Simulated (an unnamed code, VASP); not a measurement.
# Cross-check of Te2Mo between VASP and the unnamed code

One calculation is typed for both programs; each brings its own data sets. How far apart do they land? The structure shown is the start of the unnamed-code relaxation below; VASP solves that cell, so the two are compared at the walk's first step.

Main program and level: unnamed code; plane waves, with VASP 6.6.1 beside it; LDA.

## 1. Set-up

Symmetry: P-6m2, No. 187, hexagonal system. The conventional cell has a = 3.432 Å, b = 3.432 Å, c = 17.343 Å, α = 90.00°, β = 90.00°, γ = 120.00°. Nearest to Te lie 3 Mo at 2.66 Å. Nearest to Mo lie 6 Te at 2.66 Å. Farther neighbours and most contacts between anions are not listed.

## 2. The unnamed code: relaxation, LDA

The unnamed code runs on its default PAW (the set named soft_2) files.

The two programs are compared at the cell with which this relaxation starts, whose forces are those of its first step.

Contents of input.yaml:

```yaml
crystal:
  lattice:
    - [3.4317155143, -2.783e-07, 0.0]
    - [-1.7158575162, 2.9719529531, 0.0]
    - [0.0, 0.0, 17.3428334607]
  atoms:
    - { symbol: Te, position: [0.3333333333, 0.6666666667, 0.8975549916] }
    - { symbol: Te, position: [0.3333333333, 0.6666666667, 0.1024450084] }
    - { symbol: Mo, position: [0.0, 0.0, 0.0] }
kpoints:
  mp_grid: { grid: [9, 9, 2] }
hamiltonian:
  xc: lda
scf:
  occupations: { method: gaussian, width: 0.02 }
output:
  forces: true
  stress: true
  eigenvalues: true
relax:
  adjacent_minimum: "off"
  f_tol: 0.001
  max_steps: 60
  cell: { stress_tol: 0.02, fix: [volume] }
```

Command:

```console
dft run input.yaml --threads 4 --pin off --max-ram 8192MiB --backend cpu --events-out ev --progress --plain --runs-dir out
```

Numbers of over 12 decimals in the logs are rounded to 6 here.

Output:

```text
Engine: dft, aarch64-unknown-linux-gnu
Pseudopotentials: kind: paw
Pseudopotential: Te, paw, valence charge 16, recommended cutoff 420 eV (normal), Te.paw
Pseudopotential: Mo, paw, valence charge 14, recommended cutoff 420 eV (normal), Mo.paw
Functional definition: SPW92
  exchange = slater_x
  correlation = pw_c
Crystal: 3 atoms, lattice volume = 176.878 Å³
Basis set: ecut = 420 eV, 3441 PW (Γ)
Bands: 28, of which v1, the nominal top of the filled ones, is band 23 counted from 1 (22 counted from 0)
Symmetry: 12 space group operations
Space group: P-6m2 (ITA 187), of the structure as read, at distance tolerance 5.6e-5 Å
k-points: 24 of 162 (time reversal used)
Non-local potential: Te, projectors of the file, l = 0: 2, l = 1: 2, l = 2: 2, l = 3: 2
Non-local potential: Mo, projectors of the file, l = 0: 3, l = 1: 2, l = 2: 2, l = 3: 1
PAW form: soft (Blöchl's): semilocal exchange-correlation on the pseudo side does not see the compensation charge
PAW frozen core: Te, regenerated for the run's functional, and the local potential with it (the file was generated under x = pbe(κ = 0.804, μ = 0.219515), c = pbe(β = 0.066725))
PAW frozen core: Mo, regenerated for the run's functional, and the local potential with it (the file was generated under x = pbe(κ = 0.804, μ = 0.219515), c = pbe(β = 0.066725))
PAW one-centre angular grid: Te, 590 points (default); XC on 64 Gauss nodes
PAW one-centre angular grid: Mo, 590 points (default); XC on 64 Gauss nodes
Initial density: superposition of atomic densities (neutral atoms: chi_scale 0, normalization atom), corrected by the library's trained network
Initial wavefunctions: pseudopotential atomic-orbital guess
Functional: x = slater, c = lda
SCF iter   1: F=—  HF=-18497.951076 eV  |F-HF|=—  |Δ(HF+E_count)|=         —  Δρ=4.91e-3  dr2=2.09e-2  ethr=1.77e-3  ⟨swp⟩=10.4  Hψ=3602  notcnv=0
preconditioner: auto → Resta (q_TF=auto, 2.180 Å⁻¹)  ε∞=3.4  [insulator: Δε(μ)=1.329 eV  Ē_g=7.645 eV  σ=0.020 eV  W_gap=1.00  n_scr=30 (ndim 8)  ℏωp=11.8 eV  f_vac=0.578  D(μ)=0.00/eV (n_scr^D=0)  ε∞_Penn≈3.4  vacuum switching on, ρ_ref=4.2e-3 e/Å³]
SCF iter   2: F=—  HF=-18497.947040 eV  |F-HF|=—  |Δ(HF+E_count)|=   4.04e-3  Δρ=2.48e-3  dr2=5.61e-3  ethr=4.54e-5  ⟨swp⟩=2.2  Hψ=1216  notcnv=0  defer=24
SCF iter   3: F=—  HF=-18497.947328 eV  |F-HF|=—  |Δ(HF+E_count)|=   2.88e-4  Δρ=7.76e-4  dr2=3.32e-3  ethr=1.22e-5  ⟨swp⟩=3.1  Hψ=1374  notcnv=0  defer=24
SCF iter   4: F=—  HF=-18497.946970 eV  |F-HF|=—  |Δ(HF+E_count)|=   3.58e-4  Δρ=2.55e-4  dr2=2.01e-4  ethr=7.21e-6  ⟨swp⟩=2.0  Hψ=850  notcnv=0  defer=24
SCF iter   5: F=—  HF=-18497.946961 eV  |F-HF|=—  |Δ(HF+E_count)|=   9.64e-6  Δρ=4.90e-5  dr2=6.47e-6  ethr=4.38e-7  ⟨swp⟩=2.3  Hψ=934  notcnv=0  defer=24
SCF iter   6: F=—  HF=-18497.946905 eV  |F-HF|=—  |Δ(HF+E_count)|=   5.58e-5  Δρ=2.02e-5  dr2=1.47e-6  ethr=1.41e-8  ⟨swp⟩=2.0  Hψ=1184  notcnv=0  defer=24
SCF iter   7: F=—  HF=-18497.946905 eV  |F-HF|=—  |Δ(HF+E_count)|=   4.36e-7  Δρ=4.82e-6  dr2=1.02e-7  ethr=2.17e-10  ⟨swp⟩=10.8  Hψ=3458  notcnv=0
iter 8 did not close the SCF: its close was put off until two iterations running show no level that it waits for move by more than its bar (scf_convergence_deferred on its scf_iter line)
SCF iter   8: F=-18497.946906 eV  HF=-18497.946906 eV  |F-HF|=3.25e-9  |Δ(HF+E_count)|=   6.11e-8  Δρ=1.24e-6  dr2=3.45e-9  ethr=2.17e-10  ⟨swp⟩=5.5  Hψ=2270  notcnv=0
SCF iter   9: F=-18497.946906 eV  HF=-18497.946906 eV  |F-HF|=1.46e-11  |Δ(HF+E_count)|=   3.77e-9  Δρ=3.78e-7  dr2=3.32e-10  ethr=7.50e-12  ⟨swp⟩=2.0  Hψ=2194  notcnv=0
SCF 1 converged in 9 iterations: F = -18497.946906 eV  dr2 = 3.32e-10
  greatest PAW one-centre occupation: 0.999 electrons in one spin orbital (limit 2), on the Te atom at site 1 (counted from 0), in its partial waves of l = 2
relax step   1: F+E_penalty+E_count = -18497.94690551 eV  Δ(F+E_penalty+E_count) = +0.000e0 eV  max|allowed force component| = 4.883e-1 eV/Å  Δτ_max = 0.0000 Å  P = +1.403 GPa  Ω = 176.878 Å³  fix = [volume]  reactions: volume +1.403 GPa  (9 SCF iters, dr2 threshold 1.00e-7 eV, accepted)
[...]
relax step   3: F+E_penalty+E_count = -18497.96935566 eV  Δ(F+E_penalty+E_count) = -2.245e-2 eV  max|allowed force component| = 7.404e-2 eV/Å  Δτ_max = 0.0546 Å  P = -0.030 GPa  Ω = 176.878 Å³  fix = [volume]  reactions: volume -0.030 GPa  (12 SCF iters, accepted)
[...]
relax step   4: F+E_penalty+E_count = -18497.97013202 eV  Δ(F+E_penalty+E_count) = -7.764e-4 eV  max|allowed force component| = 1.238e-2 eV/Å  Δτ_max = 0.0003 Å  P = +0.007 GPa  Ω = 176.878 Å³  energy of the carried Pulay correction = -2.840e-18 eV  fix = [volume]  reactions: volume +0.007 GPa  (5 SCF iters, dr2 threshold 3.00e-7 eV, accepted)
[...]
relax step   5: F+E_penalty+E_count = -18497.97017205 eV  Δ(F+E_penalty+E_count) = -4.002e-5 eV  max|allowed force component| = 1.012e-4 eV/Å  Δτ_max = 0.0004 Å  P = +0.004 GPa  Ω = 176.878 Å³  energy of the carried Pulay correction = -2.840e-18 eV  fix = [volume]  reactions: volume +0.004 GPa  (5 SCF iters, dr2 threshold 9.58e-9 eV, accepted)
[...]
relax step   6: F+E_penalty+E_count = -18497.97018099 eV  Δ(F+E_penalty+E_count) = -8.942e-6 eV  max|allowed force component| = 9.531e-5 eV/Å  Δτ_max = 0.0000 Å  P = +0.004 GPa  Ω = 176.878 Å³  fix = [volume]  reactions: volume +0.004 GPa  stress off target by 3.64e-3 GPa on what of the cell is left free  SCF on the basis re-selected at this cell (its energy is not comparable with the rows above)  (7 SCF iters)
basis re-selected at this cell: Δ(F+E_penalty+E_count) = -8.942e-6 eV, ΔP = -0.000 GPa vs the last step (what re-selecting the basis moved, of the pressure what is left beyond the Pulay correction that the steps carried, after the strain that the cell walked since its last selection, with what the two solves' SCF thresholds leave and, on support functions, any second-order correction that the steps lacked; it is no m [...]
SCF converged after 7 iterations
Free energy (F): -18497.970181 eV
Harris-Foulkes:  -18497.970181 eV  (|F-HF|=2.55e-11)
Internal energy: -18497.970181 eV  (E = F + TS)
E sigma→0 (E₀):  -18497.970181 eV
Fermi energy:    2.743320 eV
--- Per-component energies (eV) ---
  E_band       = -1036.866719
  E_kinetic    = 809.296278
  E_local      = -26955.665692  (includes V_loc(G=0)·N_el)
  E_nonlocal   = -460.065690
  E_hartree    = 13462.074833
  E_xc         = -431.609951
  E_vxc        = -440.353901  (∫ρ·V_xc dr)
  E_paw        = -12110.745432  (= ΣΔE_a)
  E_vpaw       = -914.227297  (= ΣTr[D̂ρ^β])
  E_aug_tail   = -0.000321  (compensation charges beyond the density's cutoff)
  E_ewald      = 7186.915655
  E_core_change = 1.830139  (= ΣΔE_core)
  E_smearing   = -0.000000  (= −TS)
  E_closure    = 0.000000  (closes the sum)
  Σ components = -18497.970181   (vs F -18497.970181, Δ=0.00e0)
--- Forces (eV/Å), atoms counted from 1 ---
  atom   1  Te    -0.00000000     0.00000000     0.00009531
  atom   2  Te    -0.00000000     0.00000000    -0.00009531
  atom   3  Mo     0.00000000    -0.00000000     0.00000000
  max |Σ_I F_I| component: 2.78e-17 eV/Å
--- Stress (GPa, compression-positive) ---
        0.005403       0.000000      -0.000000
       -0.000000       0.005403      -0.000000
       -0.000000      -0.000000      -0.000055
  P = ⅓ Tr σ = 0.0036 GPa (0.036 kbar)
--- Band table (eV; the first three rows and the last of 24) ---
  k-point 0: bands = [... 19 lower, 0.4783, 1.3040, 1.3040, 1.5335, 5.4788, 5.4788, 5.7866, 5.7866, ... 1 higher]
  k-point 1: bands = [... 19 lower, 0.4783, 1.3040, 1.3040, 1.5336, 5.4788, 5.4788, 5.7866, 5.7866, ... 1 higher]
  k-point 2: bands = [... 19 lower, 0.6317, 1.0737, 1.3986, 1.5304, 4.8173, 4.8262, 5.4032, 5.6169, ... 1 higher]
  k-point 23: bands = [... 19 lower, -0.9419, -0.7992, 0.3539, 2.1232, 3.3635, 4.0029, 4.8767, 6.5022, ... 1 higher]
--- Relaxed structure (5 steps of the walk, 4 accepted, 1 SCFs on fresh bases) ---
  F+E_penalty+E_count = -18497.97018099 eV   max|allowed force component| = 9.531e-5 eV/Å   (the final SCF, on the basis selected at the relaxed cell)
  cell:  # Å, volume = 176.8778 Å³
    - [3.466483, -2.810816916010906e-7, -6.36897697583659e-19]
    - [-1.733241, 3.002063, 3.1844880406750677e-19]
    - [-3.218684839888432e-18, 0, 16.996694]
  atoms:
    - { symbol: Te, position: [0.333333, 0.666667, 0.894396] }
    - { symbol: Te, position: [0.333333, 0.666667, 0.105604] }
    - { symbol: Mo, position: [0, -2.8783559898885975e-17, 0] }
```

Wall time 14 s (4 threads of Arm Neoverse V2, shared host); peak memory 0.57 GiB.

## 3. VASP: single point, LDA, start cell, pair 1

The same cell, functional (in two slightly different forms), mesh and smearing now go to VASP, with its own data sets.

Lines of VASP's logs that name or quote its potential files are left out.

Contents of INCAR:

```
SYSTEM = Te2Mo
PREC = Accurate
ENCUT = 400
EDIFF = 1E-06
NELM = 120
ISMEAR = 0
SIGMA = 0.02
LREAL = .FALSE.
ALGO = Normal
GGA = PW92
NBANDS = 19
LASPH = .TRUE.
LORBIT = 11
LWAVE = .FALSE.
LCHARG = .FALSE.
ISIF = 2
GGA_COMPAT = .FALSE.
EFERMI = MIDGAP
KPAR = 2
```

Contents of POSCAR:

```
Te2Mo
1.0
    3.4317160000      0.0000000000      0.0000000000
   -1.7158580000      2.9719530000      0.0000000000
    0.0000000000      0.0000000000     17.3428330000
Te Mo
2 1
Direct
    0.3333333333      0.6666666667      0.8975550016
    0.3333333333      0.6666666667      0.1024449985
    0.0000000000      0.0000000000      0.0000000000
```

Contents of KPOINTS:

```
Automatic mesh
0
Gamma
9 9 2
0 0 0
```

The projector-augmented-wave data sets are Te and Mo_sv (LDA family, release 64).

Command:

```console
mpirun -np 2 vasp_std
```

Output:

```text
[banner, memory and clock lines left out]
running    2 mpi-ranks, on    1 nodes
 distrk:  each k-point on    1 cores,    2 groups
 distr:  one band on    1 cores,    1 groups

 POSCAR found type information on POSCAR TeMo
 POSCAR found :  2 types and       3 ions
|                                                                             |
|               ----> ADVICE to this user running VASP <----                  |
|                                                                             |
|     You enforced a specific xc type in the INCAR file but a different       |
|     [... a line on the potential file left out ...]
|     I HOPE YOU KNOW WHAT YOU ARE DOING!                                     |
|                                                                             |

 LDA part: xc-table for (Slater(with rela. corr.)+PW92), standard interpolation
 POSCAR, INCAR and KPOINTS ok, starting setup
 FFT: planning ... GRIDC
 FFT: planning ... GRID_SOFT
 FFT: planning ... GRID
 WAVECAR not read
 entering main loop
       N       E                     dE             d eps       ncg     rms          rms(c)
DAV:   1     0.117672829717E+03    0.11767E+03   -0.10566E+04  1248   0.912E+02
DAV:   2    -0.141623807158E+02   -0.13184E+03   -0.12914E+03  1218   0.221E+02
DAV:   3    -0.209470684221E+02   -0.67847E+01   -0.65796E+01  1217   0.423E+01
DAV:   4    -0.211158658559E+02   -0.16880E+00   -0.16866E+00  1307   0.668E+00
DAV:   5    -0.211175638666E+02   -0.16980E-02   -0.16979E-02  1201   0.705E-01    0.178E+01
DAV:   6    -0.206359377992E+02    0.48163E+00   -0.26822E+00   990   0.109E+01    0.646E+00
DAV:   7    -0.205913658989E+02    0.44572E-01   -0.25071E+00   974   0.804E+00    0.430E+00
DAV:   8    -0.204341766426E+02    0.15719E+00   -0.79773E-01   992   0.521E+00    0.137E+00
DAV:   9    -0.204352707309E+02   -0.10941E-02   -0.56006E-02  1120   0.126E+00    0.809E-01
DAV:  10    -0.204314858406E+02    0.37849E-02   -0.25162E-02  1044   0.105E+00    0.122E-01
DAV:  11    -0.204316764221E+02   -0.19058E-03   -0.99213E-04   998   0.222E-01    0.736E-02
DAV:  12    -0.204317953839E+02   -0.11896E-03   -0.19001E-04  1046   0.675E-02    0.456E-02
DAV:  13    -0.204319747105E+02   -0.17933E-03   -0.46786E-04   951   0.101E-01    0.410E-02
DAV:  14    -0.204320100117E+02   -0.35301E-04   -0.10726E-05  1170   0.185E-02    0.335E-02
DAV:  15    -0.204321130980E+02   -0.10309E-03   -0.50886E-05   951   0.321E-02    0.503E-03
DAV:  16    -0.204321406757E+02   -0.27578E-04   -0.45853E-06  1025   0.779E-03    0.355E-03
DAV:  17    -0.204322130276E+02   -0.72352E-04   -0.48577E-06   916   0.604E-03    0.603E-03
DAV:  18    -0.204322588470E+02   -0.45819E-04   -0.25476E-06   915   0.667E-03    0.570E-03
DAV:  19    -0.204322677449E+02   -0.88979E-05   -0.38883E-07   795   0.365E-03    0.221E-03
DAV:  20    -0.204322738364E+02   -0.60915E-05   -0.37330E-07   769   0.262E-03    0.120E-03
DAV:  21    -0.204322745214E+02   -0.68494E-06   -0.26782E-08   648   0.736E-04
   1 F= -.20432275E+02 E0= -.20432275E+02  d E =0.000000E+00
```

Parts of OUTCAR (step 3):

```text
ion  position               nearest neighbor table
   1  0.333  0.667  0.898-   3 2.66   3 2.66   3 2.66   2 3.55
   2  0.333  0.667  0.102-   3 2.66   3 2.66   3 2.66   1 3.55
   3  0.000  0.000  0.000-   1 2.66   2 2.66   1 2.66   1 2.66   2 2.66   2 2.66

  LATTYP: Found a hexagonal cell.
 ALAT       =     3.4317160000
 C/A-ratio  =     5.0536912145

 Subroutine GETGRP returns: Found 12 space group operations
 (whereof 12 operations were pure point group operations)

The static configuration has the point symmetry D_3h.

 Found     24 irreducible k-points:

   k-points           NKPTS =     24   k-points in BZ     NKDIM =     24   number of bands    NBANDS=     19

   dimension x,y,z NGX =    24 NGY =   24 NGZ =  120
   dimension x,y,z NGXF=    48 NGYF=   48 NGZF=  240

   ENCUT  =  400.0 eV  29.40 Ry    5.42 a.u.   5.60  5.60 28.28*2*pi/ulx,y,z

   NELECT =      26.0000    total number of electrons

 k-points in reciprocal lattice and weights: Automatic mesh
   0.00000000  0.00000000  0.00000000       0.006
   0.11111111  0.00000000  0.00000000       0.037
   0.22222222  0.00000000  0.00000000       0.037
   0.33333333  0.00000000  0.00000000       0.037
   0.44444444  0.00000000  0.00000000       0.037
   0.11111111  0.11111111  0.00000000       0.037
   0.22222222  0.11111111  0.00000000       0.074
   0.33333333  0.11111111  0.00000000       0.074
   0.44444444  0.11111111  0.00000000       0.037
[...]
0.33333333  0.22222222  0.50000000       0.074
   0.33333333  0.33333333  0.50000000       0.012

 average (electrostatic) potential at core
       1 -94.4530       2 -94.4530       3 -80.8941

 E-fermi :   0.9686

 k-point     1 :       0.0000    0.0000    0.0000
  band No.  band energies     occupation
    ...
      9      -1.3787      2.00000
     10      -1.3787      2.00000
     11      -0.5084      2.00000
     12      -0.5084      2.00000
     13      -0.2931      2.00000
     14       3.8581      0.00000
     15       3.8581      0.00000
     16       4.2137      0.00000
     17       4.2137      0.00000
     18       4.6922      0.00000
    ...

 k-point     2 :       0.1111    0.0000    0.0000
  band No.  band energies     occupation
    ...
      9      -1.7641      2.00000
     10      -1.2158      2.00000
     11      -0.7461      2.00000
     12      -0.3804      2.00000
     13      -0.2920      2.00000
     14       3.1743      0.00000
     15       3.1983      0.00000
     16       3.7995      0.00000
     17       4.0034      0.00000
     18       4.9592      0.00000
    ...

 k-point     3 :       0.2222    0.0000    0.0000
  band No.  band energies     occupation
    ...
      9      -2.5833      2.00000
     10      -1.2594      2.00000
     11      -0.7749      2.00000
     12      -0.6512      2.00000
     13      -0.4695      2.00000
     14       2.0684      0.00000
     15       2.7473      0.00000
     16       3.0048      0.00000
     17       4.2497      0.00000
     18       5.4791      0.00000
    ...

  Total        1.4706086      1.4706084      1.8252272      0.0000000     -0.0000000     -0.0000000
  in kB       13.3209247     13.3209226     16.5330963      0.0000000     -0.0000000     -0.0000000
  external PRESSURE =      14.3916478 kB  Pullay stress =       0.0000000 kB

  energy-cutoff  :      400.00
  volume of cell :      176.88
      direct lattice vectors                 reciprocal lattice vectors
     3.431716000  0.000000000  0.000000000     0.291399405  0.168239538  0.000000000
    -1.715858000  2.971953000  0.000000000     0.000000000  0.336479076  0.000000000
     0.000000000  0.000000000 17.342833000     0.000000000  0.000000000  0.057660706

 POSITION                                       TOTAL-FORCE (eV/Angst)
 -----------------------------------------------------------------------------------
     -0.00000      1.98130     15.56615         0.000000     -0.000000     -0.538576
     -0.00000      1.98130      1.77669         0.000000     -0.000000      0.538576
      0.00000      0.00000      0.00000        -0.000000      0.000000      0.000000
 -----------------------------------------------------------------------------------
    total drift:                                0.000000     -0.000005     -0.000001

  FREE ENERGIE OF THE ION-ELECTRON SYSTEM (eV)
  ---------------------------------------------------
  free  energy   TOTEN  =       -20.4322745214 eV

  energy  without entropy=      -20.4322745214  energy(sigma->0) =      -20.43227452

 total charge
# of ion       s       p       d       tot
------------------------------------------
    1        1.390   2.023   0.076   3.488
    2        1.390   2.023   0.076   3.488
    3        2.271   6.171   4.101  12.543
--------------------------------------------------
tot          5.052  10.216   4.252  19.520

[... 3 further parts left out ...]
```

The run ends at a pressure of 1.44 GPa, with forces up to 0.54 eV/Å.

## 4. Comparison

Known differences besides the potentials themselves: the data sets hold 46 valence electrons in the unnamed code (on its default PAW (the set named soft_2) files) and 26 in VASP; the cutoff is 420 eV in the unnamed code and 400 eV in VASP; VASP's log shows a relativistic correction to its local exchange, the unnamed code's none. Total energies have different zeros and are not compared.

Forces (eV/Å; atoms numbered as in POSCAR):

```
atom       unnamed x, y, z          VASP x, y, z
 Te1  0.000, 0.000, -0.488  0.000, 0.000, -0.539
 Te2   0.000, 0.000, 0.488   0.000, 0.000, 0.539
 Mo3   0.000, 0.000, 0.000   0.000, 0.000, 0.000
```

The forces differ by 24 meV/Å r.m.s., which is 9.3 % of the r.m.s. force of 0.254 eV/Å (both taken over all components).

## 5. Other set-ups

Further runs change the set-up of one program: the unnamed code's method, potentials or start, or VASP's data sets, cutoff or form of LDA. The table gives that difference for each run.

```
                                                           run  r.m.s. force difference (meV/Å)
                                                      as above                               24
VASP with the data sets Te_sv_GW and Mo and a cutoff of 520 eV                              2.7
```

## 6. The unnamed code: relaxation, LDA

The two programs are compared at the cell with which this relaxation starts, whose forces are those of its first step. The cell compared in this pair holds 155.00 Å³, against 176.88 Å³ for the pair before.

The structure compared here is the start of the unnamed-code relaxation; VASP solves that cell, so the two are compared at the walk's first step.

input.yaml, as its differences from that of step 2:

```diff
@@ -2,5 +2,5 @@
   lattice:
-    - [3.4317155143, -2.783e-07, 0.0]
-    - [-1.7158575162, 2.9719529531, 0.0]
-    - [0.0, 0.0, 17.3428334607]
+    - [3.2839283674, -2.663e-07, 0.0]
+    - [-1.6419639531, 2.8439655236, 0.0]
+    - [0.0, 0.0, 16.5959627293]
   atoms:
```

Command:

```console
dft run input.yaml --threads 4 --pin off --max-ram 8192MiB --backend cpu --events-out ev --progress --plain --runs-dir out
```

Output:

```text
[...]
Crystal: 3 atoms, lattice volume = 154.996 Å³
Basis set: ecut = 420 eV, 3115 PW (Γ)
Bands: 28, of which v1, the nominal top of the filled ones, is band 23 counted from 1 (22 counted from 0)
Symmetry: 12 space group operations
[...]
k-points: 24 of 162 (time reversal used)
[...]
--- Relaxed structure (6 steps of the walk, 6 accepted, 1 SCFs on fresh bases) ---
[...]
cell:  # Å, volume = 154.9960 Å³
    - [3.466084, -2.8105759317267477e-7, 0]
    - [-1.733042, 3.001717, 2.7682705845968706e-18]
    - [0, 1.615424486198719e-17, 14.897440]
  atoms:
    - { symbol: Te, position: [0.333333, 0.666667, 0.879504] }
    - { symbol: Te, position: [0.333333, 0.666667, 0.120496] }
    - { symbol: Mo, position: [0, -2.8783559898885975e-17, 1.0452683609093494e-19] }
[key lines of the parts left out:]
SCF converged after 7 iterations
Free energy (F): -18497.970174 eV
Fermi energy:    3.767849 eV
P = ⅓ Tr σ = 0.0096 GPa (0.096 kbar)
```

Elapsed: 15 s, on 4 threads of Arm Neoverse V2, shared host; peak memory 0.55 GiB.

(Part 1 of 2 ends here.)

[Lines on the potential files, build, host, timing and source positions are cut from VASP's logs without a mark.]

[Logs are printed without paths, hosts, clocks, repeated set-up lines and the standing remarks that a program may print on its own settings, such as how far it seeks lower states.]

[Hosts, paths, dates, database ids (printed as entryN), source tags and the programs' standing remarks are cut or masked in the printed files.]

[VASP runs that did not converge can be left out without a line of their own.]
